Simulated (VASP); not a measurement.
# Cs2KVF6 (Fm-3m) in VASP: notebook

Cs2KVF6 is run at these levels: PBEsol, PBEsol+D3(BJ); tasks: single point.

All numbers are computed with VASP 6.6.1; they aren't measurements. Logs are shortened: lines on timing, memory, paths and dates and some standing lists are left out, and cuts for length are marked.

## 1. The cell of the first run

The structure is cubic, space group Fm-3m (No. 225). The conventional cell has a = 9.070 Å, b = 9.070 Å, c = 9.070 Å, α = 90.00°, β = 90.00°, γ = 90.00°. Within 2.6 Å of F (site symmetry 4mm) lie 1 V at 1.95 Å and 1 K at 2.59 Å. K (site symmetry m-3m) has 6 F at 2.59 Å within 3.4 Å. V (site symmetry m-3m) has 6 F at 1.95 Å within 2.6 Å. Cs (site symmetry -43m) has 12 F at 3.22 Å and 4 K at 3.93 Å and 4 V at 3.93 Å within 4.2 Å.

## 2. Single point, PBEsol

INCAR reads:

```
  PREC = Accurate
  ENCUT = 520
  EDIFF = 1E-6
  ISMEAR = -1
  SIGMA = 0.0531
  LREAL = False
  LASPH = True
  NELM = 80
  ALGO = Normal
  ISIF = 2
  LWAVE = False
  LCHARG = False
  GGA = PS
  NBANDS = 52
```

KPOINTS reads:

```
regular mesh
0
Gamma
  4 4 4
```

POSCAR reads:

```
Cs2KVF6
1.0
    0.0000000000      4.5351090000      4.5351090000
    4.5351090000      0.0000000000      4.5351090000
    4.5351090000      4.5351090000      0.0000000000
F K V Cs
6 1 1 2
Direct
    0.7850000000      0.2150000000      0.2150000000
    0.2150000000      0.7850000000      0.2150000000
    0.2150000000      0.7850000000      0.7850000000
    0.7850000000      0.2150000000      0.7850000000
    0.2150000000      0.2150000000      0.7850000000
    0.7850000000      0.7850000000      0.2150000000
    0.5000000000      0.5000000000      0.5000000000
    0.0000000000      0.0000000000      0.0000000000
    0.2500000000      0.2500000000      0.2500000000
    0.7500000000      0.7500000000      0.7500000000
```

Potentials or basis: VASP PAW PBE potentials, release 64 (F, K_sv, V_sv, Cs_sv).

The run is started by

```
$ cat potpaw_PBE.64/F/POTCAR potpaw_PBE.64/K_sv/POTCAR potpaw_PBE.64/V_sv/POTCAR potpaw_PBE.64/Cs_sv/POTCAR > POTCAR
$ mpirun -np 1 vasp_std > vasp.out
```

OUTCAR:

```text
PREC = Accurate
   ENCUT = 520
   EDIFF = 1E-6
   ISMEAR = -1
   LREAL = False
   LASPH = True
   NELM = 80
   ISIF = 2
   GGA = PS

 ion  position               nearest neighbor table
   1  0.785  0.215  0.215-   8 1.95   7 2.59
   2  0.215  0.785  0.215-   8 1.95   7 2.59
   3  0.215  0.785  0.785-   8 1.95   7 2.59
   4  0.785  0.215  0.785-   8 1.95   7 2.59
   5  0.215  0.215  0.785-   8 1.95   7 2.59
   6  0.785  0.785  0.215-   8 1.95   7 2.59
   7  0.500  0.500  0.500-   1 2.59   2 2.59   3 2.59   4 2.59   5 2.59   6 2.59
   8  0.000  0.000  0.000-   1 1.95   2 1.95   3 1.95   4 1.95   5 1.95   6 1.95
   9  0.250  0.250  0.250-
  10  0.750  0.750  0.750-

  LATTYP: Found a face centered cubic cell.
 ALAT       =     9.0702180000

  Lattice vectors:

 A1 = (   0.0000000000,   4.5351090000,   4.5351090000)
 A2 = (   4.5351090000,   0.0000000000,   4.5351090000)
 A3 = (   4.5351090000,   4.5351090000,   0.0000000000)

Analysis of symmetry for initial positions (statically):
=====================================================================
 Subroutine PRICEL returns:
 Original cell was already a primitive cell.

 Routine SETGRP: Setting up the symmetry group for a
 face centered cubic supercell.

 Subroutine GETGRP returns: Found 48 space group operations
 (whereof 48 operations were pure point group operations)
 out of a pool of 48 trial point group operations.

The static configuration has the point symmetry O_h .

Analysis of symmetry for dynamics (positions and initial velocities):
=====================================================================
 Subroutine PRICEL returns:
 Original cell was already a primitive cell.

 Routine SETGRP: Setting up the symmetry group for a
 face centered cubic supercell.

 Subroutine GETGRP returns: Found 48 space group operations
 (whereof 48 operations were pure point group operations)
 out of a pool of 48 trial point group operations.

The dynamic configuration has the point symmetry O_h .

 Subroutine INISYM returns: Found 48 space group operations
 (whereof 48 operations are pure point group operations),
 and found     1 'primitive' translations

[... 89 lines left out ...]
   LSORBIT =      F    spin-orbit coupling
   LASPH  =      T    aspherical Exc in radial PAW
   ENCUT  =  520.0 eV  38.22 Ry    6.18 a.u.  11.93 11.93 11.93*2*pi/ulx,y,z
   NELM   =     80;   NELMIN=  2; NELMDL= -5     # of ELM steps
   EDIFF  = 0.1E-05   stopping-criterion for ELM
   LREAL  =      F    real-space projection
[... 7 lines left out ...]
   TEBEG  =    0.0;   TEEND  =   0.0 temperature during run
   PSTRESS=    0.0 pullay stress
   NELECT =      82.0000    total number of electrons
   NUPDOWN=      -1.0000    fix difference up-down
   EMIN   =  10.00;   EMAX   =-10.00  energy-range for DOS
   EFERMI =   0.00;   METHOD = LEGACY
   ISMEAR =    -1;   SIGMA  =   0.05  broadening in eV -4-tet -1-fermi 0-gaus
   EFERMI_NEDOS =   21; number of points for ismear=-14 and -15
   IALGO  =     38    algorithm
   IMIX   =      4    mixing-type and parameters
     AMIX     =   0.40;   BMIX     =  1.00
     AMIX_MAG =   1.60;   BMIX_MAG =  1.00
  volume/ion in A,a.u.               =      18.65       125.89
  Fermi-wavevector in a.u.,A,eV,Ry     =   1.244749  2.352234 21.080861  1.549400
  Thomas-Fermi vector in A             =   2.379002
   LORBIT       =      0    0 simple, 1 ext, 2 COOP (PROOUT), +10 PAW based schemes
   GGA     = PS    functional components
   LHFCALC =     F    Hartree Fock is set to
   AEXX    =    0.0000 exact exchange contribution
   IVDW    =     0    specifies the selected vdW correction
   LEPSILON=     F    determine dielectric tensor
   LRPA    =     F    only Hartree local field effects (RPA)
 non-spin polarized calculation
  energy-cutoff  :      520.00
  volume of cell :      186.55
 maximum number of plane-waves:      5044
   NGX = 23   NGY = 23   NGZ = 23

 number of electron      81.9999996 magnetization

 Free energy of the ion-electron system (eV)
  ---------------------------------------------------
  ext. energy  EPLUGINS =         0.00000000
  ---------------------------------------------------
  free energy    TOTEN  =       -52.51964462 eV

  energy without entropy =      -52.32540171  energy(sigma->0) =      -52.42252317

 E-fermi :   3.4414     XC(G=0):  -9.2350

 val. band max:        3.4383212805   @ k =   0.0000   0.0000   0.0000
 cond. band min:       3.4462406096   @ k =   0.5000   0.2500   0.0000
 fundamental gap:      0.0079193291
 Fermi energy:         3.4413597292

 k-point     1 :       0.0000    0.0000    0.0000
  band No.  band energies     occupation
      1     -62.1200      2.00000
      2     -36.1341      2.00000
      3     -36.1341      2.00000
      4     -36.1341      2.00000
      5     -27.4318      2.00000
      6     -21.5144      2.00000
[... 429 lines left out ...]
     51       7.9258      0.00000
     52       8.0357      0.00000

------------------------ aborting loop because EDIFF is reached ----------------------------------------

  FORCE on cell =-STRESS in cart. coord.  units (eV):
  Direction    XX          YY          ZZ          XY          YZ          ZX
  --------------------------------------------------------------------------------------
  -------------------------------------------------------------------------------------
  Total       -1.4656782     -1.4656782     -1.4656782      0.0000000      0.0000000      0.0000000
  in kB      -12.5879795    -12.5879795    -12.5879795      0.0000000      0.0000000      0.0000000
  external PRESSURE =     -12.5879795 kB  Pullay stress =       0.0000000 kB

 VOLUME and BASIS-vectors are now :
 -----------------------------------------------------------------------------
  energy-cutoff  :      520.00
  volume of cell :      186.55
      direct lattice vectors                 reciprocal lattice vectors
     0.000000000  4.535109000  4.535109000    -0.110250933  0.110250933  0.110250933
     4.535109000  0.000000000  4.535109000     0.110250933 -0.110250933  0.110250933
     4.535109000  4.535109000  0.000000000     0.110250933  0.110250933 -0.110250933

 POSITION                                       TOTAL-FORCE (eV/Angst)
 -----------------------------------------------------------------------------------
      1.95010      4.53511      4.53511        -0.068271      0.000000     -0.000000
      4.53511      1.95010      4.53511        -0.000000     -0.068271     -0.000000
      7.12012      4.53511      4.53511         0.068271      0.000000     -0.000000
      4.53511      7.12012      4.53511        -0.000000      0.068271     -0.000000
      4.53511      4.53511      1.95010        -0.000000      0.000000     -0.068271
      4.53511      4.53511      7.12012        -0.000000      0.000000      0.068271
      4.53511      4.53511      4.53511        -0.000000      0.000000     -0.000000
      0.00000      0.00000      0.00000        -0.000000      0.000000     -0.000000
      2.26755      2.26755      2.26755        -0.000000     -0.000000      0.000000
      6.80266      6.80266      6.80266         0.000000      0.000000      0.000000
 -----------------------------------------------------------------------------------
    total drift:                                0.000000      0.000000     -0.000000

  FREE ENERGIE OF THE ION-ELECTRON SYSTEM (eV)
  ---------------------------------------------------
  free  energy   TOTEN  =       -52.5196446169 eV

  energy  without entropy=      -52.3254017140  energy(sigma->0) =      -52.42252317
```

OSZICAR:

```text
N       E                     dE             d eps       ncg     rms          rms(c)
DAV:   1     0.774078838225E+03    0.77408E+03   -0.42362E+04   848   0.151E+03
DAV:   2    -0.587610994562E-01   -0.77414E+03   -0.75272E+03  1028   0.399E+02
DAV:   3    -0.584144166516E+02   -0.58356E+02   -0.57988E+02  1024   0.114E+02
DAV:   4    -0.600551974163E+02   -0.16408E+01   -0.16155E+01  1248   0.160E+01
DAV:   5    -0.600942887145E+02   -0.39091E-01   -0.39053E-01  1160   0.216E+00    0.259E+01
DAV:   6    -0.535369650683E+02    0.65573E+01   -0.54543E+01  1052   0.430E+01    0.104E+01
DAV:   7    -0.526788064929E+02    0.85816E+00   -0.91790E+00  1008   0.211E+01    0.102E+01
DAV:   8    -0.525458876571E+02    0.13292E+00   -0.35392E-01  1052   0.321E+00    0.462E+00
DAV:   9    -0.525160828295E+02    0.29805E-01   -0.16093E-01  1084   0.230E+00    0.490E-01
DAV:  10    -0.525196764691E+02   -0.35936E-02   -0.33001E-02  1048   0.107E+00    0.399E-01
DAV:  11    -0.525194894192E+02    0.18705E-03   -0.22118E-03  1000   0.261E-01    0.175E-01
DAV:  12    -0.525195697829E+02   -0.80364E-04   -0.18370E-03   968   0.185E-01    0.841E-02
DAV:  13    -0.525196355499E+02   -0.65767E-04   -0.13426E-04  1140   0.595E-02    0.476E-02
DAV:  14    -0.525196445405E+02   -0.89905E-05   -0.13084E-05   944   0.163E-02    0.181E-02
DAV:  15    -0.525196446169E+02   -0.76426E-07   -0.13037E-06   680   0.802E-03
   1 F= -.52519645E+02 E0= -.52422523E+02  d E =-.194243E+00
```

Run time: 91 s. Hardware: 1 thread of Intel Xeon Platinum 8259CL at 2.50GHz (Skylake/Cascade Lake), shared host; peak memory 0.36 GiB.

Results:

```
Free energy            : -52.5196 eV
Pressure               : -1.3 GPa
Largest force          : 0.068 eV/Å
Band gap on the k mesh : zero (bands 41 and 42 overlap by 0.05 eV)
```

Forces in eV/Å, atoms in the order of the input:
```
F   -0.068  0.000  0.000
F    0.000 -0.068  0.000
F    0.068  0.000  0.000
F    0.000  0.068  0.000
F    0.000  0.000 -0.068
F    0.000  0.000  0.068
K    0.000  0.000  0.000
V    0.000  0.000  0.000
Cs   0.000  0.000  0.000
Cs   0.000  0.000  0.000
```

Caveat: the PAW data sets were made with another functional, which shifts forces and pressure a little; spin-orbit coupling is left out, which moves the levels of the heavy elements; the run has no spin polarisation; semilocal functionals often make such compounds metallic where correlation or magnetic order opens a gap, which also shifts bond lengths.

## 3. Single point, PBEsol+D3(BJ)

INCAR reads:

```
PREC = Accurate ; ENCUT = 520
EDIFF = 1E-6 ; ISMEAR = -1
SIGMA = 0.0531 ; LREAL = False
LASPH = True ; NELM = 60
ALGO = Normal ; ISIF = 2
LWAVE = False ; LCHARG = False
GGA = PS ; IVDW = 12
NBANDS = 52
```

KPOINTS is that of step 2.

POSCAR is that of step 2.

Potentials or basis: VASP PAW PBE potentials, release 64 (F, K_sv, V_sv, Cs_sv).

The run is started by

```
$ cat potpaw_PBE.64/F/POTCAR potpaw_PBE.64/K_sv/POTCAR potpaw_PBE.64/V_sv/POTCAR potpaw_PBE.64/Cs_sv/POTCAR > POTCAR
$ mpirun -np 1 vasp_std > vasp.out
```

Wall time 93 s (1 thread of Intel Xeon Platinum 8259CL at 2.50GHz (Skylake/Cascade Lake), shared host); peak memory 0.35 GiB.

Results (log left out):

| Property | Result |
| --- | --- |
| Free energy | -53.9516 eV |
| Pressure | -2.6 GPa |
| Largest force | 0.068 eV/Å |
| Band gap on the k mesh | zero (bands 41 and 42 overlap by 0.05 eV) |
| Dispersion energy per atom | -0.143 eV |

Forces in eV/Å, atoms in the order of the input:
```
F   -0.068  0.000  0.000
F    0.000 -0.068  0.000
F    0.068  0.000  0.000
F    0.000  0.068  0.000
F    0.000  0.000 -0.068
F    0.000  0.000  0.068
K    0.000  0.000  0.000
V    0.000  0.000  0.000
Cs   0.000  0.000  0.000
Cs   0.000  0.000  0.000
```

Levels at points of the mesh, in eV from the Fermi level:
| k point | band 36 | band 37 | band 38 | band 39 | band 40 | band 41 | band 42 | band 43 | band 44 | band 45 |
| --- | --- | --- | --- | --- | --- | --- | --- | --- | --- | --- |
| (0.00, 0.00, 0.00) | -5.60 | -5.60 | -5.38 | -5.38 | -5.38 | 0.00 | 0.00 | 0.00 | 1.63 | 1.89 |
| (0.50, 0.00, 0.00) | -5.67 | -5.67 | -5.45 | -5.45 | -5.45 | 0.04 | 0.05 | 0.05 | 2.07 | 2.07 |
| (0.50, 0.50, 0.00) | -5.62 | -5.62 | -5.55 | -5.55 | -5.39 | -0.03 | 0.09 | 0.09 | 1.72 | 2.02 |

Caveat: three body term missing; the PAW data sets were made with another functional, which shifts forces and pressure a little; spin-orbit coupling is left out, which moves the levels of the heavy elements; the run has no spin polarisation; semilocal functionals often make such compounds metallic where correlation or magnetic order opens a gap, which also shifts bond lengths. With open d or f shells a metallic result of PBEsol can be an artefact of self-interaction; +U or a hybrid may open a gap.
